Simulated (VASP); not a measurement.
# NbCr2 (Fd-3m) in VASP: notebook

The runs below take NbCr2 through single point, with PBEsol.

Program: VASP 6.6.1. These are calculated values, not measurements. Logs are shortened: lines on timing, memory, paths and dates and some standing lists are left out, and cuts for length are marked.

**1. The cell of the first run**

The structure is cubic, space group Fd-3m (No. 227). The conventional cell has a = 6.583 Å, b = 6.583 Å, c = 6.583 Å, α = 90.00°, β = 90.00°, γ = 90.00°. Within 3.6 Å of Nb (site symmetry -43m) lie 12 Cr at 2.73 Å and 4 Nb at 2.85 Å. Cr (site symmetry -3m) has 6 Cr at 2.33 Å and 6 Nb at 2.73 Å within 3.1 Å.

**2. Single point, PBEsol (volume scaled by 0.88)**

INCAR reads:

```
PREC     = Accurate       # precision mode
ENCUT    = 520            # plane-wave cutoff, eV
EDIFF    = 1E-6           # SCF threshold, eV
ISMEAR   = 0              # smearing method
SIGMA    = 0.1            # smearing width, eV
LREAL    = False          # projectors in reciprocal space
LASPH    = True           # aspherical terms in the spheres
NELM     = 60             # most SCF steps
ALGO     = Fast           # electronic algorithm
ISIF     = 2              # what is computed and relaxed
LWAVE    = False          # write WAVECAR
LCHARG   = False          # write CHGCAR
GGA      = PS             # functional
NBANDS   = 46             # bands
```

KPOINTS reads:

```
regular mesh
0
Gamma
  10 10 10
```

POSCAR reads:

```
NbCr2
1.0
    0.0000000000      3.2916944756      3.2916944756
    3.2916944756      0.0000000000      3.2916944756
    3.2916944756      3.2916944756      0.0000000000
Nb Cr
2 4
Direct
    0.5000000000      0.5000000000      0.5000000000
    0.7500000000      0.7500000000      0.7500000000
    0.1250000000      0.1250000000      0.1250000000
    0.6250000000      0.1250000000      0.1250000000
    0.1250000000      0.1250000000      0.6250000000
    0.1250000000      0.6250000000      0.1250000000
```

Potentials or basis: VASP PAW PBE potentials, release 64 (Nb_sv, Cr_pv).

The run is started by

```bash
$ cat potpaw_PBE.64/Nb_sv/POTCAR potpaw_PBE.64/Cr_pv/POTCAR > POTCAR
$ mpirun -np 1 vasp_std > vasp.out
```

OUTCAR:

```text
PREC = Accurate
   ENCUT = 520
   EDIFF = 1E-6
   ISMEAR = 0
   LREAL = False
   LASPH = True
   NELM = 60
   ISIF = 2
   GGA = PS

 ion  position               nearest neighbor table
   1  0.500  0.500  0.500-   3 2.73   5 2.73   6 2.73   3 2.73   4 2.73   5 2.73   3 2.73   4 2.73
                             6 2.73   4 2.73   5 2.73   6 2.73   2 2.85   2 2.85   2 2.85   2 2.85
   2  0.750  0.750  0.750-   4 2.73   5 2.73   6 2.73   3 2.73   4 2.73   6 2.73   3 2.73   4 2.73
                             5 2.73   3 2.73   5 2.73   6 2.73   1 2.85   1 2.85   1 2.85   1 2.85
   3  0.125  0.125  0.125-   4 2.33   5 2.33   6 2.33   5 2.33   6 2.33   4 2.33   1 2.73   2 2.73
                             1 2.73   2 2.73   1 2.73   2 2.73
   4  0.625  0.125  0.125-   3 2.33   5 2.33   6 2.33   3 2.33   5 2.33   6 2.33   2 2.73   1 2.73
                             1 2.73   2 2.73   2 2.73   1 2.73
   5  0.125  0.125  0.625-   3 2.33   3 2.33   4 2.33   6 2.33   6 2.33   4 2.33   1 2.73   2 2.73
                             1 2.73   2 2.73   1 2.73   2 2.73
   6  0.125  0.625  0.125-   3 2.33   5 2.33   3 2.33   4 2.33   5 2.33   4 2.33   2 2.73   1 2.73
                             2 2.73   2 2.73   1 2.73   1 2.73

  LATTYP: Found a face centered cubic cell.
 ALAT       =     6.5833889512

  Lattice vectors:

 A1 = (   0.0000000000,   3.2916944756,   3.2916944756)
 A2 = (   3.2916944756,   0.0000000000,   3.2916944756)
 A3 = (   3.2916944756,   3.2916944756,   0.0000000000)

Analysis of symmetry for initial positions (statically):
=====================================================================
 Subroutine PRICEL returns:
 Original cell was already a primitive cell.

 Routine SETGRP: Setting up the symmetry group for a
 face centered cubic supercell.

 Subroutine GETGRP returns: Found 48 space group operations
 (whereof 24 operations were pure point group operations)
 out of a pool of 48 trial point group operations.

The static configuration has the point symmetry T_d .
 The point group associated with its full space group is O_h .

Analysis of symmetry for dynamics (positions and initial velocities):
=====================================================================
 Subroutine PRICEL returns:
 Original cell was already a primitive cell.

 Routine SETGRP: Setting up the symmetry group for a
 face centered cubic supercell.

 Subroutine GETGRP returns: Found 48 space group operations
 (whereof 24 operations were pure point group operations)
 out of a pool of 48 trial point group operations.

The dynamic configuration has the point symmetry T_d .
 The point group associated with its full space group is O_h .
[... 112 lines left out ...]
   NFREE  =      0    steps in history (QN), initial steepest desc. (CG)
   ISIF   =      2    stress and relaxation
   ISYM   =      2    0-nonsym 1-usesym 2-fastsym
   POTIM  = 0.5000    time-step for ionic-motion
   TEBEG  =    0.0;   TEEND  =   0.0 temperature during run
   PSTRESS=    0.0 pullay stress
   NELECT =      74.0000    total number of electrons
   NUPDOWN=      -1.0000    fix difference up-down
   EMIN   =  10.00;   EMAX   =-10.00  energy-range for DOS
   EFERMI =   0.00;   METHOD = LEGACY
   ISMEAR =     0;   SIGMA  =   0.10  broadening in eV -4-tet -1-fermi 0-gaus
   EFERMI_NEDOS =   21; number of points for ismear=-14 and -15
   IALGO  =     68    algorithm
   IMIX   =      4    mixing-type and parameters
     AMIX     =   0.40;   BMIX     =  1.00
     AMIX_MAG =   1.60;   BMIX_MAG =  1.00
  volume/ion in A,a.u.               =      11.89        80.23
  Fermi-wavevector in a.u.,A,eV,Ry     =   1.657255  3.131757 37.368301  2.746493
  Thomas-Fermi vector in A             =   2.745039
   LORBIT       =      0    0 simple, 1 ext, 2 COOP (PROOUT), +10 PAW based schemes
   GGA     = PS    functional components
   LHFCALC =     F    Hartree Fock is set to
   AEXX    =    0.0000 exact exchange contribution
   IVDW    =     0    specifies the selected vdW correction
   LEPSILON=     F    determine dielectric tensor
   LRPA    =     F    only Hartree local field effects (RPA)
 non-spin polarized calculation
 RMM-DIIS sequential band-by-band and
 Gauss-broadening in eV      SIGMA  =   0.10
  energy-cutoff  :      520.00
  volume of cell :       71.33
 maximum number of plane-waves:      1936
   NGX = 17   NGY = 17   NGZ = 17

 number of electron      73.9999998 magnetization

 Free energy of the ion-electron system (eV)
  ---------------------------------------------------
  ext. energy  EPLUGINS =         0.00000000
  ---------------------------------------------------
  free energy    TOTEN  =       -62.01386802 eV

  energy without entropy =      -61.97379101  energy(sigma->0) =      -61.99382951

 E-fermi :  13.1590     XC(G=0): -14.1327

 val. band max:       13.1365458968   @ k =   0.3000   0.3000   0.0000
 cond. band min:      13.1604409925   @ k =   0.5000   0.3000   0.1000
 fundamental gap:      0.0238950957
 Fermi energy:        13.1590229332

 k-point     1 :       0.0000    0.0000    0.0000
  band No.  band energies     occupation
      1     -41.2721      2.00000
      2     -41.0458      2.00000
      3     -30.7760      2.00000
      4     -30.0284      2.00000
      5     -30.0284      2.00000
      6     -30.0284      2.00000
[... 1165 lines left out ...]
     45      15.0083      0.00000
     46      15.0560      0.00000

 [... further k-points ...]

------------------------ aborting loop because EDIFF is reached ----------------------------------------

  FORCE on cell =-STRESS in cart. coord.  units (eV):
  Direction    XX          YY          ZZ          XY          YZ          ZX
  --------------------------------------------------------------------------------------
  -------------------------------------------------------------------------------------
  Total       17.7849062     17.7849062     17.7849062      0.0000000      0.0000000      0.0000000
  in kB      399.4602871    399.4602871    399.4602871      0.0000000      0.0000000      0.0000000
  external PRESSURE =     399.4602871 kB  Pullay stress =       0.0000000 kB

 VOLUME and BASIS-vectors are now :
 -----------------------------------------------------------------------------
  energy-cutoff  :      520.00
  volume of cell :       71.33
      direct lattice vectors                 reciprocal lattice vectors
     0.000000000  3.291694476  3.291694476    -0.151897451  0.151897451  0.151897451
     3.291694476  0.000000000  3.291694476     0.151897451 -0.151897451  0.151897451
     3.291694476  3.291694476  0.000000000     0.151897451  0.151897451 -0.151897451

 POSITION                                       TOTAL-FORCE (eV/Angst)
 -----------------------------------------------------------------------------------
      3.29169      3.29169      3.29169        -0.000000     -0.000000     -0.000000
      4.93754      4.93754      4.93754         0.000000      0.000000      0.000000
      0.82292      0.82292      0.82292        -0.000000     -0.000000      0.000000
      0.82292      2.46877      2.46877        -0.000000     -0.000000      0.000000
      2.46877      2.46877      0.82292        -0.000000     -0.000000      0.000000
      2.46877      0.82292      2.46877        -0.000000     -0.000000      0.000000
 -----------------------------------------------------------------------------------
    total drift:                                0.000000      0.000000      0.000000

  FREE ENERGIE OF THE ION-ELECTRON SYSTEM (eV)
  ---------------------------------------------------
  free  energy   TOTEN  =       -62.0138680182 eV

  energy  without entropy=      -61.9737910096  energy(sigma->0) =      -61.99382951
```

stdout:

```text
POSCAR found type information on POSCAR NbCr
 POSCAR found :  2 types and       6 ions
 scaLAPACK will be used
 -----------------------------------------------------------------------------
|                                                                             |
|                                                                             |
|     You enforced a specific xc type in the INCAR file but a different       |
|     I HOPE YOU KNOW WHAT YOU ARE DOING!                                     |
|                                                                             |
 -----------------------------------------------------------------------------

 LDA part: xc-table for (Slater+PW92), standard interpolation
 POSCAR, INCAR and KPOINTS ok, starting setup
 FFT: planning ... GRIDC
 FFT: planning ... GRID_SOFT
 FFT: planning ... GRID
 WAVECAR not read
 entering main loop
WARNING in EDDRMM: call to ZHEGV failed, returncode =   8  4     27
WARNING in EDDRMM: call to ZHEGV failed, returncode =   8  4     23
WARNING in EDDRMM: call to ZHEGV failed, returncode =   6  3     31
WARNING in EDDRMM: call to ZHEGV failed, returncode =   6  3     22
WARNING in EDDRMM: call to ZHEGV failed, returncode =   8  4     21
```

It took 8.2 min on 1 thread of Intel Xeon Platinum 8488C (Sapphire Rapids), shared host; peak memory 0.28 GiB.

What came out:

| Property | Result |
| --- | --- |
| Free energy | -62.0139 eV |
| Pressure | 39.9 GPa |
| Band gap on the k mesh | zero (band 37 reaches 13.82 eV, above the bottom of band 38 at 12.37 eV) |

Caveat: the PAW data sets were made with another functional, which shifts forces and pressure a little. Spin polarisation is off, so any magnetic state and its effect on volume and gap are missing.

**3. Single point, PBEsol (volume scaled by 0.91)**

INCAR reads:

```
SYSTEM = NbCr2
PREC = Accurate ; ENCUT = 520
EDIFF = 1E-7 ; ISMEAR = 0
SIGMA = 0.1 ; LREAL = .False.
LASPH = .True. ; NELM = 80
ALGO = Fast ; ISIF = 2
LWAVE = .False. ; LCHARG = .False.
GGA = PS ; NBANDS = 46
```

KPOINTS reads:

```
regular mesh
0
Gamma
  10 10 10
  0 0 0
```

Changes to POSCAR since step 2:

```diff
@@ -2,5 +2,5 @@
 1.0
-    0.0000000000      3.2916944756      3.2916944756
-    3.2916944756      0.0000000000      3.2916944756
-    3.2916944756      3.2916944756      0.0000000000
+    0.0000000000      3.3286829027      3.3286829027
+    3.3286829027      0.0000000000      3.3286829027
+    3.3286829027      3.3286829027      0.0000000000
 Nb Cr
```

Potentials or basis: VASP PAW PBE potentials, release 64 (Nb_sv, Cr_pv).

The run is started by

```bash
$ cat potpaw_PBE.64/Nb_sv/POTCAR potpaw_PBE.64/Cr_pv/POTCAR > POTCAR
$ mpirun -np 1 vasp_std > vasp.out
```

OUTCAR:

```text
SYSTEM = NbCr2
   PREC = Accurate
   ENCUT = 520
   EDIFF = 1E-7
   ISMEAR = 0
   LREAL = .False.
   LASPH = .True.
   NELM = 80
   ISIF = 2
   GGA = PS

 ion  position               nearest neighbor table
   1  0.500  0.500  0.500-   5 2.76   6 2.76   4 2.76   5 2.76   4 2.76   6 2.76   3 2.76   3 2.76
                             3 2.76   4 2.76   5 2.76   6 2.76   2 2.88   2 2.88   2 2.88   2 2.88
   2  0.750  0.750  0.750-   4 2.76   6 2.76   4 2.76   5 2.76   5 2.76   6 2.76   3 2.76   6 2.76
                             3 2.76   3 2.76   4 2.76   5 2.76   1 2.88   1 2.88   1 2.88   1 2.88
   3  0.125  0.125  0.125-   4 2.35   5 2.35   6 2.35   5 2.35   6 2.35   4 2.35   1 2.76   2 2.76
                             1 2.76   2 2.76   1 2.76   2 2.76
   4  0.625  0.125  0.125-   3 2.35   5 2.35   6 2.35   3 2.35   5 2.35   6 2.35   2 2.76   1 2.76
                             2 2.76   1 2.76   1 2.76   2 2.76
   5  0.125  0.125  0.625-   3 2.35   3 2.35   4 2.35   6 2.35   6 2.35   4 2.35   1 2.76   2 2.76
                             1 2.76   2 2.76   1 2.76   2 2.76
   6  0.125  0.625  0.125-   3 2.35   5 2.35   3 2.35   4 2.35   5 2.35   4 2.35   1 2.76   2 2.76
                             1 2.76   2 2.76   1 2.76   2 2.76

  LATTYP: Found a face centered cubic cell.
 ALAT       =     6.6573658054

[... 198 lines left out ...]
 k-point     1 :       0.0000    0.0000    0.0000
  band No.  band energies     occupation
      1     -41.8587      2.00000
      2     -41.6607      2.00000
      3     -31.2007      2.00000
      4     -30.5248      2.00000
      5     -30.5248      2.00000
      6     -30.5248      2.00000
[... 1165 lines left out ...]
     45      14.4109      0.00000
     46      14.4477      0.00000

 [... further k-points ...]

------------------------ aborting loop because EDIFF is reached ----------------------------------------

  FORCE on cell =-STRESS in cart. coord.  units (eV):
  Direction    XX          YY          ZZ          XY          YZ          ZX
  --------------------------------------------------------------------------------------
  -------------------------------------------------------------------------------------
  Total       12.6526306     12.6526306     12.6526306      0.0000000     -0.0000000      0.0000000
  in kB      274.8173459    274.8173459    274.8173459      0.0000000     -0.0000000      0.0000000
  external PRESSURE =     274.8173459 kB  Pullay stress =       0.0000000 kB

 VOLUME and BASIS-vectors are now :
 -----------------------------------------------------------------------------
  energy-cutoff  :      520.00
  volume of cell :       73.76
      direct lattice vectors                 reciprocal lattice vectors
     0.000000000  3.328682903  3.328682903    -0.150209562  0.150209562  0.150209562
     3.328682903  0.000000000  3.328682903     0.150209562 -0.150209562  0.150209562
     3.328682903  3.328682903  0.000000000     0.150209562  0.150209562 -0.150209562

 POSITION                                       TOTAL-FORCE (eV/Angst)
 -----------------------------------------------------------------------------------
      3.32868      3.32868      3.32868         0.000000      0.000000      0.000000
      4.99302      4.99302      4.99302        -0.000000     -0.000000     -0.000000
      0.83217      0.83217      0.83217         0.000000      0.000000     -0.000000
      0.83217      2.49651      2.49651         0.000000      0.000000     -0.000000
      2.49651      2.49651      0.83217         0.000000      0.000000     -0.000000
      2.49651      0.83217      2.49651         0.000000      0.000000     -0.000000
 -----------------------------------------------------------------------------------
    total drift:                                0.000000      0.000000      0.000000

  FREE ENERGIE OF THE ION-ELECTRON SYSTEM (eV)
  ---------------------------------------------------
  free  energy   TOTEN  =       -62.5258953414 eV

  energy  without entropy=      -62.4865595656  energy(sigma->0) =      -62.50622745
```

It took 12 min on 1 thread of Intel Xeon Platinum 8488C (Sapphire Rapids), shared host; peak memory 0.28 GiB.

Results:

| Quantity | Value |
| --- | --- |
| Free energy | -62.5259 eV |
| Pressure | 27.5 GPa |
| Band gap on the k mesh | zero (band 37 reaches 13.28 eV, above the bottom of band 38 at 11.87 eV) |

Levels at points of the mesh, in eV from the Fermi level:
```csv
k point,band 35,band 36,band 37,band 38,band 39,band 40
"(0.00, 0.00, 0.00)",-0.63,0.15,0.15,0.15,0.67,0.67
"(0.50, 0.00, 0.00)",-0.99,-0.99,0.65,0.65,0.77,0.77
"(0.50, 0.50, 0.00)",-1.18,-1.18,-0.73,-0.73,0.77,0.77
```

Caveat: the PAW data sets were made with another functional, which shifts forces and pressure a little. Spin polarisation is off, so any magnetic state and its effect on volume and gap are missing.

**4. Single point, PBEsol (volume scaled by 0.94)**

INCAR reads:

```
ALGO = Fast ; EDIFF = 1E-6
ENCUT = 520 ; GGA = PS
ISIF = 2 ; ISMEAR = 0
LASPH = True ; LCHARG = False
LREAL = False ; LWAVE = False
NBANDS = 46 ; NELM = 100
PREC = Accurate ; SIGMA = 0.1
```

KPOINTS reads:

```
k-points
0
Gamma
  10 10 10
```

Changes to POSCAR since step 3:

```diff
@@ -2,5 +2,5 @@
 1.0
-    0.0000000000      3.3286829027      3.3286829027
-    3.3286829027      0.0000000000      3.3286829027
-    3.3286829027      3.3286829027      0.0000000000
+    0.0000000000      3.3648670735      3.3648670735
+    3.3648670735      0.0000000000      3.3648670735
+    3.3648670735      3.3648670735      0.0000000000
 Nb Cr
```

The run is started by

```bash
$ cat potpaw_PBE.64/Nb_sv/POTCAR potpaw_PBE.64/Cr_pv/POTCAR > POTCAR
$ mpirun -np 1 vasp_std > vasp.out
```

Run time: 11 min. Hardware: 1 thread of Intel Xeon Platinum 8488C (Sapphire Rapids), shared host; peak memory 0.29 GiB.

Results (log left out):

- Free energy: -62.8607 eV
- Pressure: 17.2 GPa
- Band gap on the k mesh: zero (band 37 reaches 12.77 eV, above the bottom of band 38 at 11.41 eV)

Levels at points of the mesh, in eV from the Fermi level:
```tsv
k point	band 34	band 35	band 36	band 37	band 38	band 39	band 40	band 41
(0.00, 0.00, 0.00)	-0.64	-0.64	0.15	0.15	0.15	0.65	0.65	1.06
(0.50, 0.00, 0.00)	-1.08	-0.97	-0.97	0.63	0.63	0.74	0.74	0.85
(0.50, 0.50, 0.00)	-1.41	-1.22	-1.22	-0.69	-0.69	0.74	0.74	1.08
```

Caveat: the PAW data sets were made with another functional, which shifts forces and pressure a little.

**5. The runs side by side**

| cell | further INCAR settings | gap on the mesh (eV) | pressure (GPa) |
| --- | --- | --- | --- |
| a = 4.655 Å, angles 60.0°, 6 atoms | ALGO = Fast; EDIFF = 1e-06; NBANDS = 46 | none | 39.9 |
| a = 4.707 Å, angles 60.0°, 6 atoms | ALGO = Fast; EDIFF = 1e-07; NBANDS = 46 | none | 27.5 |
| a = 4.759 Å, angles 60.0°, 6 atoms | ALGO = Fast; EDIFF = 1e-06; NBANDS = 46 | none | 17.2 |

Alike in all rows: task single point; level PBEsol; potentials or basis VASP PAW PBE potentials, release 64 (Nb_sv, Cr_pv); no spin polarisation; k mesh 10 × 10 × 10; cutoff (eV) 520; smearing gaussian 0.1 eV.

Caveats: the PAW data sets were made with another functional, which shifts forces and pressure a little.

Total energies depend on the potentials used, so only differences within one code and one set of settings carry meaning.
